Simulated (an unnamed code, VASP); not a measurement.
# Cross-check of P between VASP and the unnamed code

Aim: how closely do two programs agree when they are given the same cell, functional and k mesh? The cell is taken from a series of runs on this material, whose earlier steps may have relaxed, scaled, displaced or heated it; both programs get it as it stands.

Method: plane waves, with VASP 6.6.1 beside it; PBE with D3(BJ), in the unnamed code.

**1. The starting structure**

It takes space group Cmce (No. 64, orthorhombic). Conventional cell: a = 3.324 Å, b = 10.194 Å, c = 4.164 Å, α = 90.00°, β = 90.00°, γ = 90.00°. Nearest to P lie 3 P at 2.23 to 2.25 Å.

**2. VASP: relaxation of cell and atoms, PBE with D3(BJ)**

The relaxed volume is the usual yardstick between codes: in a stiff, nearly cubic crystal its relative difference is about their pressure difference at one cell divided by the bulk modulus.

Lines of VASP's logs that name or quote its potential files are left out.

The input, INCAR:

```
SYSTEM = P
PREC = Accurate
ENCUT = 500
EDIFF = 1E-07
NELM = 120
ISMEAR = 0
SIGMA = 0.1
LREAL = .FALSE.
ALGO = Normal
GGA = PE
IVDW = 12
NBANDS = 16
LORBIT = 11
LWAVE = .FALSE.
LCHARG = .FALSE.
ISIF = 3
IBRION = 2
NSW = 80
EDIFFG = -0.005
LASPH = .TRUE.
GGA_COMPAT = .FALSE.
NELMIN = 4
```

The input, POSCAR:

```
P
1.0
    1.6618160000     -5.0971610000      0.0000000000
    1.6618160000      5.0971610000      0.0000000000
    0.0000000000      0.0000000000      4.1644410000
P
4
Direct
    0.8936224498      0.1063775502      0.0718908012
    0.6063774521      0.3936225479      0.5718909213
    0.1063775502      0.8936224498      0.9281089587
    0.3936225479      0.6063774521      0.4281090787
```

The input, KPOINTS:

```
Automatic mesh
0
Gamma
16 16 12
0 0 0
```

The projector-augmented-wave data sets are P (PBE family, release 64).

The run is started by

```console
> mpirun -np 1 vasp_std
```

Numbers of over 12 decimals in the logs are rounded to 6 here.

The program printed:

```text
[banner, memory and clock lines left out]
running    1 mpi-ranks, on    1 nodes
 distrk:  each k-point on    1 cores,    1 groups
 distr:  one band on    1 cores,    1 groups

 POSCAR found type information on POSCAR P
 POSCAR found :  1 types and       4 ions
 LDA part: xc-table for (Slater+PW92), standard interpolation
 POSCAR, INCAR and KPOINTS ok, starting setup
 FFT: planning ... GRIDC
 FFT: planning ... GRID_SOFT
 FFT: planning ... GRID
 WAVECAR not read
 entering main loop
       N       E                     dE             d eps       ncg     rms          rms(c)
DAV:   1     0.557482874812E+02    0.55748E+02   -0.83126E+03 16352   0.104E+03
DAV:   2    -0.183951431084E+02   -0.74143E+02   -0.71519E+02 22224   0.159E+02
DAV:   3    -0.214824575817E+02   -0.30873E+01   -0.30692E+01 22360   0.346E+01
DAV:   4    -0.215118947835E+02   -0.29437E-01   -0.29430E-01 20416   0.406E+00
DAV:   5    -0.215123961096E+02   -0.50133E-03   -0.50130E-03 22584   0.489E-01    0.104E+01
DAV:   6    -0.214162207619E+02    0.96175E-01   -0.56151E-02 19720   0.138E+00    0.611E+00
DAV:   7    -0.213764002127E+02    0.39821E-01   -0.95020E-02 21360   0.183E+00    0.290E-01
DAV:   8    -0.213761908546E+02    0.20936E-03   -0.10036E-02 19080   0.639E-01    0.148E-01
DAV:   9    -0.213762443720E+02   -0.53517E-04   -0.49256E-04 22504   0.143E-01    0.723E-02
DAV:  10    -0.213762558782E+02   -0.11506E-04   -0.59614E-05 20384   0.451E-02    0.298E-02
DAV:  11    -0.213762636255E+02   -0.77473E-05   -0.11508E-05 20344   0.257E-02    0.873E-03
DAV:  12    -0.213762640707E+02   -0.44524E-06   -0.56632E-07 20688   0.513E-03    0.263E-03
DAV:  13    -0.213762640248E+02    0.45990E-07   -0.10210E-07 12280   0.225E-03
   1 F= -.22968138E+02 E0= -.22967752E+02  d E =-.229681E+02
[... from here on, the cycles between the ionic steps are left out ...]
   2 F= -.22968297E+02 E0= -.22967908E+02  d E =-.159624E-03
   3 F= -.22968597E+02 E0= -.22968209E+02  d E =-.459579E-03
   4 F= -.22968597E+02 E0= -.22968209E+02  d E =-.459420E-03
   5 F= -.22968627E+02 E0= -.22968240E+02  d E =-.301581E-04
   6 F= -.22968695E+02 E0= -.22968311E+02  d E =-.979574E-04
   7 F= -.22968728E+02 E0= -.22968352E+02  d E =-.131141E-03
   8 F= -.22968733E+02 E0= -.22968354E+02  d E =-.135590E-03
 curvature:  -3.86 expect dE=-0.231E-03 dE for cont linesearch -0.268E-10
 trial: gam= 1.70583 g(F)=  0.303E-04 g(S)=  0.296E-04 ort = 0.158E-07 (trialstep = 0.492E+00)
 search vector abs. value=  0.164E-03
 bond charge predicted
       N       E                     dE             d eps       ncg     rms          rms(c)
DAV:   1    -0.213787706682E+02   -0.76786E-03   -0.15773E-03 16560   0.207E-01    0.310E-02
DAV:   2    -0.213787672555E+02    0.34127E-05   -0.93103E-05 22624   0.622E-02    0.122E-02
DAV:   3    -0.213787618789E+02    0.53766E-05   -0.69291E-06 19616   0.162E-02    0.591E-03
DAV:   4    -0.213787609024E+02    0.97650E-06   -0.36191E-06 21992   0.106E-02    0.302E-03
DAV:   5    -0.213787607546E+02    0.14781E-06   -0.24984E-07 15256   0.310E-03    0.182E-03
DAV:   6    -0.213787606168E+02    0.13774E-06   -0.30566E-08  8944   0.108E-03    0.408E-04
DAV:   7    -0.213787605771E+02    0.39777E-07   -0.97181E-09  8616   0.622E-04
   9 F= -.22968752E+02 E0= -.22968374E+02  d E =-.191282E-04
 trial-energy change:   -0.000019  1 .order   -0.000019   -0.000030   -0.000008
 step:   0.6914(harm=  0.6914)  dis= 0.00066  next Energy=   -22.968754 (dE=-0.207E-04)
 reached required accuracy - stopping structural energy minimisation
```

Parts of OUTCAR (step 2):

```text
ion  position               nearest neighbor table
   1  0.894  0.106  0.072-   4 2.23   4 2.23   3 2.25
   2  0.606  0.394  0.572-   3 2.23   3 2.23   4 2.25
   3  0.106  0.894  0.928-   2 2.23   2 2.23   1 2.25
   4  0.394  0.606  0.428-   1 2.23   1 2.23   2 2.25

  LATTYP: Found a base centered orthorhombic cell.
 ALAT       =     3.3236320000
 B/A-ratio  =     3.0672234471
 C/A-ratio  =     1.2529789700

 Subroutine GETGRP returns: Found  8 space group operations
 (whereof  4 operations were pure point group operations)

The static configuration has the point symmetry C_2h.
 The point group associated with its full space group is D_2h.

 Found    511 irreducible k-points:

   k-points           NKPTS =    511   k-points in BZ     NKDIM =    511   number of bands    NBANDS=     16

   dimension x,y,z NGX =    40 NGY =   40 NGZ =   30
   dimension x,y,z NGXF=    80 NGYF=   80 NGZF=   60

   ENCUT  =  500.0 eV  36.75 Ry    6.06 a.u.   9.77  9.77  7.59*2*pi/ulx,y,z

   NELECT =      20.0000    total number of electrons

 k-points in reciprocal lattice and weights: Automatic mesh
   0.00000000  0.00000000  0.00000000       0.000
   0.06250000 -0.00000000  0.00000000       0.001
   0.12500000 -0.00000000  0.00000000       0.001
   0.18750000 -0.00000000  0.00000000       0.001
   0.25000000 -0.00000000  0.00000000       0.001
   0.31250000 -0.00000000  0.00000000       0.001
   0.37500000 -0.00000000  0.00000000       0.001
   0.43750000 -0.00000000  0.00000000       0.001
   0.50000000 -0.00000000  0.00000000       0.001
[...]
-0.43750000  0.43750000  0.50000000       0.001
   0.50000000  0.50000000  0.50000000       0.000

 Edisp (eV)   -1.59073

 average (electrostatic) potential at core
       1 -82.1250       2 -82.1250       3 -82.1250       4 -82.1250

 E-fermi :   7.4299

 k-point     1 :       0.0000    0.0000    0.0000
  band No.  band energies     occupation
    ...
      6       3.1267      2.00000
      7       3.3080      2.00000
      8       4.5199      2.00000
      9       4.7363      2.00000
     10       6.0116      2.00000
     11       8.3983      0.00000
     12       8.6285      0.00000
     13       9.2970      0.00000
     14      10.8239      0.00000
     15      12.8618      0.00000
    ...

 k-point     2 :       0.0625   -0.0000    0.0000
  band No.  band energies     occupation
    ...
      6       2.8960      2.00000
      7       3.0693      2.00000
      8       4.5399      2.00000
      9       4.6486      2.00000
     10       6.0896      2.00000
     11       8.4529      0.00000
     12       8.9686      0.00000
     13       9.6842      0.00000
     14      10.5614      0.00000
     15      12.5621      0.00000
    ...

 k-point     3 :       0.1250   -0.0000    0.0000
  band No.  band energies     occupation
    ...
      6       2.4678      2.00000
      7       2.5832      2.00000
      8       4.5268      2.00000
      9       4.5980      2.00000
     10       6.2269      2.00000
     11       8.6055      0.00000
     12       9.8705      0.00000
     13       9.9394      0.00000
     14      10.5755      0.00000
     15      11.8806      0.00000
    ...

 Edisp (eV)   -1.58999

  Total      -0.00868     0.01246    -0.00324     0.00000     0.00000     0.00000
  in kB      -0.19687     0.28277    -0.07353     0.00000     0.00000     0.00000
  external pressure =        0.00 kB  Pullay stress =        0.00 kB

  energy-cutoff  :      500.00
  volume of cell :       70.62
      direct lattice vectors                 reciprocal lattice vectors
     1.658237839 -5.097304199  0.000000000     0.301524901 -0.098091065 -0.000000000
     1.658237839  5.097304199 -0.000000000     0.301524901  0.098091065  0.000000000
     0.000000000 -0.000000000  4.177357087     0.000000000  0.000000000  0.239385808

 POSITION                                       TOTAL-FORCE (eV/Angst)
 -----------------------------------------------------------------------------------
      1.65824     -4.01639      0.30409         0.000000      0.002476      0.002279
      1.65824     -1.08091      2.39276         0.000000     -0.002476      0.002279
      1.65824      4.01639      3.87327         0.000000     -0.002476     -0.002279
      1.65824      1.08091      1.78459         0.000000      0.002476     -0.002279
 -----------------------------------------------------------------------------------
    total drift:                                0.000000      0.000494     -0.000065

  FREE ENERGIE OF THE ION-ELECTRON SYSTEM (eV)
  ---------------------------------------------------
  free  energy   TOTEN  =       -22.9687519285 eV

  energy  without entropy=      -22.9679952498  energy(sigma->0) =      -22.96837359

 reached required accuracy - stopping structural energy minimisation

 total charge
# of ion       s       p       d       tot
------------------------------------------
    1        1.085   1.377   0.000   2.462
    2        1.085   1.377   0.000   2.462
    3        1.085   1.377   0.000   2.462
    4        1.085   1.377   0.000   2.462
--------------------------------------------------
tot          4.340   5.508   0.000   9.849

[... 3 further parts left out ...]
```

CONTCAR:

```
P
   1.00000000000000
     1.6582378390788108   -5.0973041985572634    0.0000000000000000
     1.6582378390788108    5.0973041985572634   -0.0000000000000000
     0.0000000000000000   -0.0000000000000000    4.1773570867893159
  P
     4
Direct
     0.8939724541279566    0.1060275458720435    0.0727936683684453
     0.6060274477720407    0.3939725522279593    0.5727937884684499
     0.1060275458720435    0.8939724541279566    0.9272060915315544
     0.3939725522279593    0.6060274477720407    0.4272062115315501
```

The run keeps the 8 symmetry operations of its start, so it cannot find a distortion of lower symmetry.

**3. The unnamed code: relaxation of cell and atoms, PBE with D3(BJ)**

The unnamed code runs on its PAW soft_1 files.

The same cell, functional, mesh and smearing now go to the unnamed code, which takes its cutoff from its data sets.

The input, input.yaml:

```yaml
crystal:
  lattice:
    - [1.6618163421, -5.097160618, 0.0]
    - [1.6618163421, 5.097160618, 0.0]
    - [0.0, 0.0, 4.164440976]
  atoms:
    - { symbol: P, position: [0.8936225181, 0.1063774819, 0.0718909204] }
    - { symbol: P, position: [0.6063774819, 0.3936225181, 0.5718909204] }
    - { symbol: P, position: [0.1063774819, 0.8936225181, 0.9281090796] }
    - { symbol: P, position: [0.3936225181, 0.6063774819, 0.4281090796] }
kpoints:
  mp_grid: { grid: [16, 16, 12] }
hamiltonian:
  xc: pbe
  dispersion: d3bj
  pseudopotentials: { kind: paw, paw: { folder: soft_1 } }
scf:
  occupations: { method: gaussian, width: 0.1 }
output:
  forces: true
  stress: true
  eigenvalues: true
relax:
  adjacent_minimum: "off"
  f_tol: 0.005
  max_steps: 80
  cell: { stress_tol: 0.05 }
```

The run is started by

```console
> dft run input.yaml --threads 4 --pin off --max-ram 15360MiB --backend cpu --events-out ev --progress --plain --runs-dir out
```

The program printed:

```text
Engine: dft, aarch64-unknown-linux-gnu
Pseudopotentials: kind: paw
Pseudopotential: P, paw, valence charge 5, recommended cutoff 420 eV (normal), soft_1/P.paw
Functional definition: PBE
  parameter kappa = 0.804
  parameter beta = 0.066725
  exchange = pbe_x(kappa = kappa, mu = beta*pi^2/3)
  correlation = pbe_c(beta = beta)
Crystal: 4 atoms, lattice volume = 70.550 Å³
Basis set: ecut = 420 eV, 1389 PW (Γ), exchange–correlation on 72×72×60 points (8 copies of the dense FFT grid, shifted against one another)
Bands: 14, of which v1, the nominal top of the filled ones, is band 10 counted from 1 (9 counted from 0)
Symmetry: 8 space group operations
Space group: Cmce (ITA 64), of the structure as read, at distance tolerance 4.1e-5 Å
k-points: 511 of 3072
Non-local potential: P, projectors of the file, l = 0: 2, l = 1: 2, l = 2: 1
PAW form: soft (Blöchl's): semilocal exchange-correlation on the pseudo side does not see the compensation charge
PAW one-centre angular grid: P, 110 points (default); XC on 64 Gauss nodes
Initial density: superposition of atomic densities (chi_scale 0.1, normalization cell)
Initial wavefunctions: pseudopotential atomic-orbital guess
Functional: x = pbe(κ = 0.804, μ = 0.219515), c = pbe(β = 0.066725)
SCF iter   1: F=—  HF=-3024.299589 eV  |F-HF|=—  |Δ(HF+E_count)|=         —  Δρ=3.96e-2  dr2=7.05e-1  ethr=3.10e-3  ⟨swp⟩=7.3  Hψ=55050  notcnv=0
preconditioner: auto → Kerker (q_TF=auto, 2.211 Å⁻¹)  [metal: Δε(μ)=0.031 eV  Ē_g=9.087 eV  σ=0.100 eV  W_gap=0.17  n_scr=12 (ndim 8)  ℏωp=19.8 eV  f_vac=0.000  D(μ)=0.12/eV (n_scr^D=0)]
SCF iter   2: F=—  HF=-3024.209122 eV  |F-HF|=—  |Δ(HF+E_count)|=   9.05e-2  Δρ=2.39e-2  dr2=2.73e-1  ethr=3.10e-3  ⟨swp⟩=1.1  Hψ=11315  notcnv=0
SCF iter   3: F=—  HF=-3024.156085 eV  |F-HF|=—  |Δ(HF+E_count)|=   5.30e-2  Δρ=1.91e-3  dr2=1.66e-3  ethr=1.36e-3  ⟨swp⟩=2.9  Hψ=11958  notcnv=0
SCF iter   4: F=—  HF=-3024.157718 eV  |F-HF|=—  |Δ(HF+E_count)|=   1.63e-3  Δρ=5.11e-4  dr2=1.77e-4  ethr=8.29e-6  ⟨swp⟩=2.1  Hψ=12265  notcnv=0
SCF iter   5: F=—  HF=-3024.157871 eV  |F-HF|=—  |Δ(HF+E_count)|=   1.53e-4  Δρ=6.93e-5  dr2=3.41e-6  ethr=8.84e-7  ⟨swp⟩=2.5  Hψ=12137  notcnv=0
SCF iter   6: F=—  HF=-3024.157855 eV  |F-HF|=—  |Δ(HF+E_count)|=   1.59e-5  Δρ=1.36e-5  dr2=1.40e-7  ethr=1.70e-8  ⟨swp⟩=2.6  Hψ=13036  notcnv=0
SCF iter   7: F=-3024.157855 eV  HF=-3024.157855 eV  |F-HF|=8.28e-10  |Δ(HF+E_count)|=   8.87e-8  Δρ=2.62e-6  dr2=6.78e-9  ethr=5.00e-10  ⟨swp⟩=7.9  Hψ=42296  notcnv=0
SCF 1 converged in 7 iterations: F = -3024.157855 eV  dr2 = 6.78e-9
  greatest PAW one-centre occupation: 0.809 electrons in one spin orbital (limit 2), on the P atom at site 2 (counted from 0), in its partial waves of l = 0
relax step   1: F+E_penalty+E_count = -3024.15785495 eV  Δ(F+E_penalty+E_count) = +0.000e0 eV  max|allowed force component| = 3.105e-3 eV/Å  Δτ_max = 0.0000 Å  P = -0.004 GPa  Ω = 70.550 Å³  (7 SCF iters, dr2 threshold 1.00e-7 eV, accepted)
Initial density: handed on by an earlier stage of this run
Initial wavefunctions: pseudopotential atomic-orbital guess (no wavefunctions were taken with the density)
iter 1 solved again at ethr=8.66e-7 eV; its pass at ethr=3.10e-3 eV (dr2=1.73e-4 eV) is discarded
SCF iter   1: F=—  HF=-3024.157873 eV  |F-HF|=—  |Δ(HF+E_count)|=         —  Δρ=4.08e-6  dr2=1.60e-8  ethr=8.66e-7  ⟨swp⟩=3.8  Hψ=79377  notcnv=0
eigensolver tolerance schedule: the retry pair's looser diagonalisation over-reported the residual by 10846.28 of it (diagonalisation noise at an unbounded share of the residual, at the tolerance the schedule requests for it); recorded, not acted on — ethr = c·dr2/N_el stays at c = 1.0e-1
preconditioner: auto → Kerker (q_TF=auto, 2.211 Å⁻¹)  [metal: Δε(μ)=0.020 eV  Ē_g=9.036 eV  σ=0.100 eV  W_gap=0.11  n_scr=12 (ndim 8)  ℏωp=19.8 eV  f_vac=0.000  D(μ)=0.16/eV (n_scr^D=0)]
SCF iter   2: F=—  HF=-3024.157855 eV  |F-HF|=—  |Δ(HF+E_count)|=   1.78e-5  Δρ=1.84e-6  dr2=2.65e-9  ethr=7.98e-11  ⟨swp⟩=4.3  Hψ=20172  notcnv=0
SCF iter   3: F=—  HF=-3024.157855 eV  |F-HF|=—  |Δ(HF+E_count)|=   1.07e-9  Δρ=1.07e-6  dr2=1.12e-9  ethr=1.32e-11  ⟨swp⟩=1.4  Hψ=7941  notcnv=0
SCF iter   4: F=—  HF=-3024.157855 eV  |F-HF|=—  |Δ(HF+E_count)|=  5.53e-10  Δρ=2.82e-7  dr2=6.89e-11  ethr=5.59e-12  ⟨swp⟩=2.2  Hψ=11342  notcnv=0
SCF iter   5: F=-3024.157855 eV  HF=-3024.157855 eV  |F-HF|=9.09e-12  |Δ(HF+E_count)|=  3.64e-12  Δρ=1.22e-7  dr2=1.33e-11  ethr=1.00e-12  ⟨swp⟩=7.3  Hψ=37989  notcnv=0
SCF 2 converged in 5 iterations: F = -3024.157855 eV  dr2 = 1.33e-11
  greatest PAW one-centre occupation: 0.809 electrons in one spin orbital (limit 2), on the P atom at site 3 (counted from 0), in its partial waves of l = 0
relax step   2: F+E_penalty+E_count = -3024.15785495 eV  Δ(F+E_penalty+E_count) = -2.344e-9 eV  max|allowed force component| = 3.092e-3 eV/Å  Δτ_max = 0.0000 Å  P = -0.004 GPa  Ω = 70.550 Å³  stress off target by 4.75e-2 GPa  SCF on the basis re-selected at this cell (its energy is not comparable with the rows above)  (5 SCF iters)
basis re-selected at this cell: Δ(F+E_penalty+E_count) = -2.344e-9 eV, ΔP = -0.000 GPa vs the last step (what re-selecting the basis moved, of the pressure what is left beyond the Pulay correction that the steps carried, after the strain that the cell walked since its last selection, with what the two solves' SCF thresholds leave and, on support functions, any second-order correction that the steps lacked; it is no m [...]
SCF converged after 5 iterations
Free energy (F): -3024.157855 eV
Harris-Foulkes:  -3024.157855 eV  (|F-HF|=9.09e-12)
Internal energy: -3024.157058 eV  (E = F + TS)
E sigma→0 (E₀):  -3024.157457 eV
Entropy (-TS):   -0.000797 eV (-0.199 meV/atom)
Fermi energy:    8.544921 eV
--- Per-component energies (eV) ---
  E_band       = 34.804279
  E_kinetic    = 275.096180
  E_local      = -211.751190  (includes V_loc(G=0)·N_el)
  E_nonlocal   = 130.346280
  E_hartree    = 57.996620
  E_xc         = -291.527692
  E_vxc        = -244.099188  (∫ρ·V_xc dr)
  E_paw        = -2232.607122  (= ΣΔE_a)
  E_vpaw       = -30.781074  (= ΣTr[D̂ρ^β])
  E_aug_tail   = -0.000001  (compensation charges beyond the density's cutoff)
  E_ewald      = -750.117935
  E_disp       = -1.592199  (pairwise vdW)
  E_smearing   = -0.000797  (= −TS)
  E_closure    = 0.000000  (closes the sum)
  Σ components = -3024.157855   (vs F -3024.157855, Δ=0.00e0)
--- Forces (eV/Å), atoms counted from 1 ---
  atom   1  P      0.00000000     0.00309196    -0.00255114
  atom   2  P      0.00000000    -0.00309196    -0.00255114
  atom   3  P      0.00000000    -0.00309196     0.00255114
  atom   4  P      0.00000000     0.00309196     0.00255114
  max |Σ_I F_I| component: 2.78e-17 eV/Å
--- Stress (GPa, compression-positive) ---
       -0.047515       0.000000       0.000000
        0.000000       0.022375      -0.000000
        0.000000      -0.000000       0.013467
  P = ⅓ Tr σ = -0.0039 GPa (-0.039 kbar)
--- Band table (eV; the first three rows and the last of 511) ---
  k-point 0: bands = [... 6 lower, 4.4222, 5.6520, 5.8403, 7.1545, 9.5505, 9.7407, 10.3927, 11.9538]
  k-point 1: bands = [... 6 lower, 4.4574, 5.8435, 6.1457, 6.8677, 9.5646, 10.0887, 10.3633, 11.7696]
  k-point 2: bands = [... 6 lower, 4.5609, 5.8457, 6.2588, 6.9721, 9.7319, 10.2384, 10.7523, 11.3596]
  k-point 510: bands = [... 6 lower, 6.1048, 6.1048, 7.2708, 7.2708, 9.8347, 9.8347, 11.2464, 11.2464]
--- Relaxed structure (1 steps of the walk, 1 accepted, 1 SCFs on fresh bases) ---
  F+E_penalty+E_count = -3024.15785495 eV   max|allowed force component| = 3.092e-3 eV/Å   (the final SCF, on the basis selected at the relaxed cell)
  cell:  # Å, volume = 70.5502 Å³
    - [1.6618163421, -5.097160618, 0.0]
    - [1.6618163421, 5.097160618, 0.0]
    - [0.0, 0.0, 4.164440976]
  atoms:
    - { symbol: P, position: [0.893623, 0.106377, 0.0718909204] }
    - { symbol: P, position: [0.6063774819, 0.393623, 0.5718909204] }
    - { symbol: P, position: [0.106377, 0.893623, 0.9281090796] }
    - { symbol: P, position: [0.393623, 0.6063774819, 0.4281090796] }
```

The job ended after 18 s (4 threads of Arm Neoverse V1, shared host; peak memory 0.73 GiB).

The column dr2 measures how far the density is from self-consistency, as an energy; F and HF (Harris–Foulkes) agree once it is small.

**4. Side by side**

Known differences besides the potentials themselves: the cutoff is 420 eV in the unnamed code and 500 eV in VASP; the unnamed code adds a Pulay correction to the stress that steers its cell, VASP none. Total energies have different zeros and are not compared.

Compared:

| quantity | unnamed code | VASP | difference |
| --- | --- | --- | --- |
| volume (Å³) | 70.55 | 70.62 | -0.10 % |
| edge a after relaxation, in the typed setting (Å) | 5.361 | 5.360 | +0.02 % |
| edge c after relaxation, in the typed setting (Å) | 4.164 | 4.177 | -0.31 % |

**5. Summary of results**

* difference in edge c after relaxation, in the typed setting (relaxation of cell and atoms, PBE with D3(BJ)): -0.31 %

What this shows: The difference in edge c after relaxation, in the typed setting is -0.31 % (relaxation of cell and atoms, PBE with D3(BJ)), within the 1.2 % picked in this series as the mark of a large difference, as far as the stopping tolerances let one tell. How closely two codes agree says nothing of how well the functional describes the real material.

[Lines on the potential files, build, host, timing and source positions are cut from VASP's logs without a mark.]

[Logs are printed without paths, hosts, clocks, repeated set-up lines and the standing remarks that a program may print on its own settings, such as how far it seeks lower states.]

[Hosts, paths, dates, database ids (printed as entryN), source tags and the programs' standing remarks are cut or masked in the printed files.]

[VASP runs that did not converge can be left out without a line of their own.]
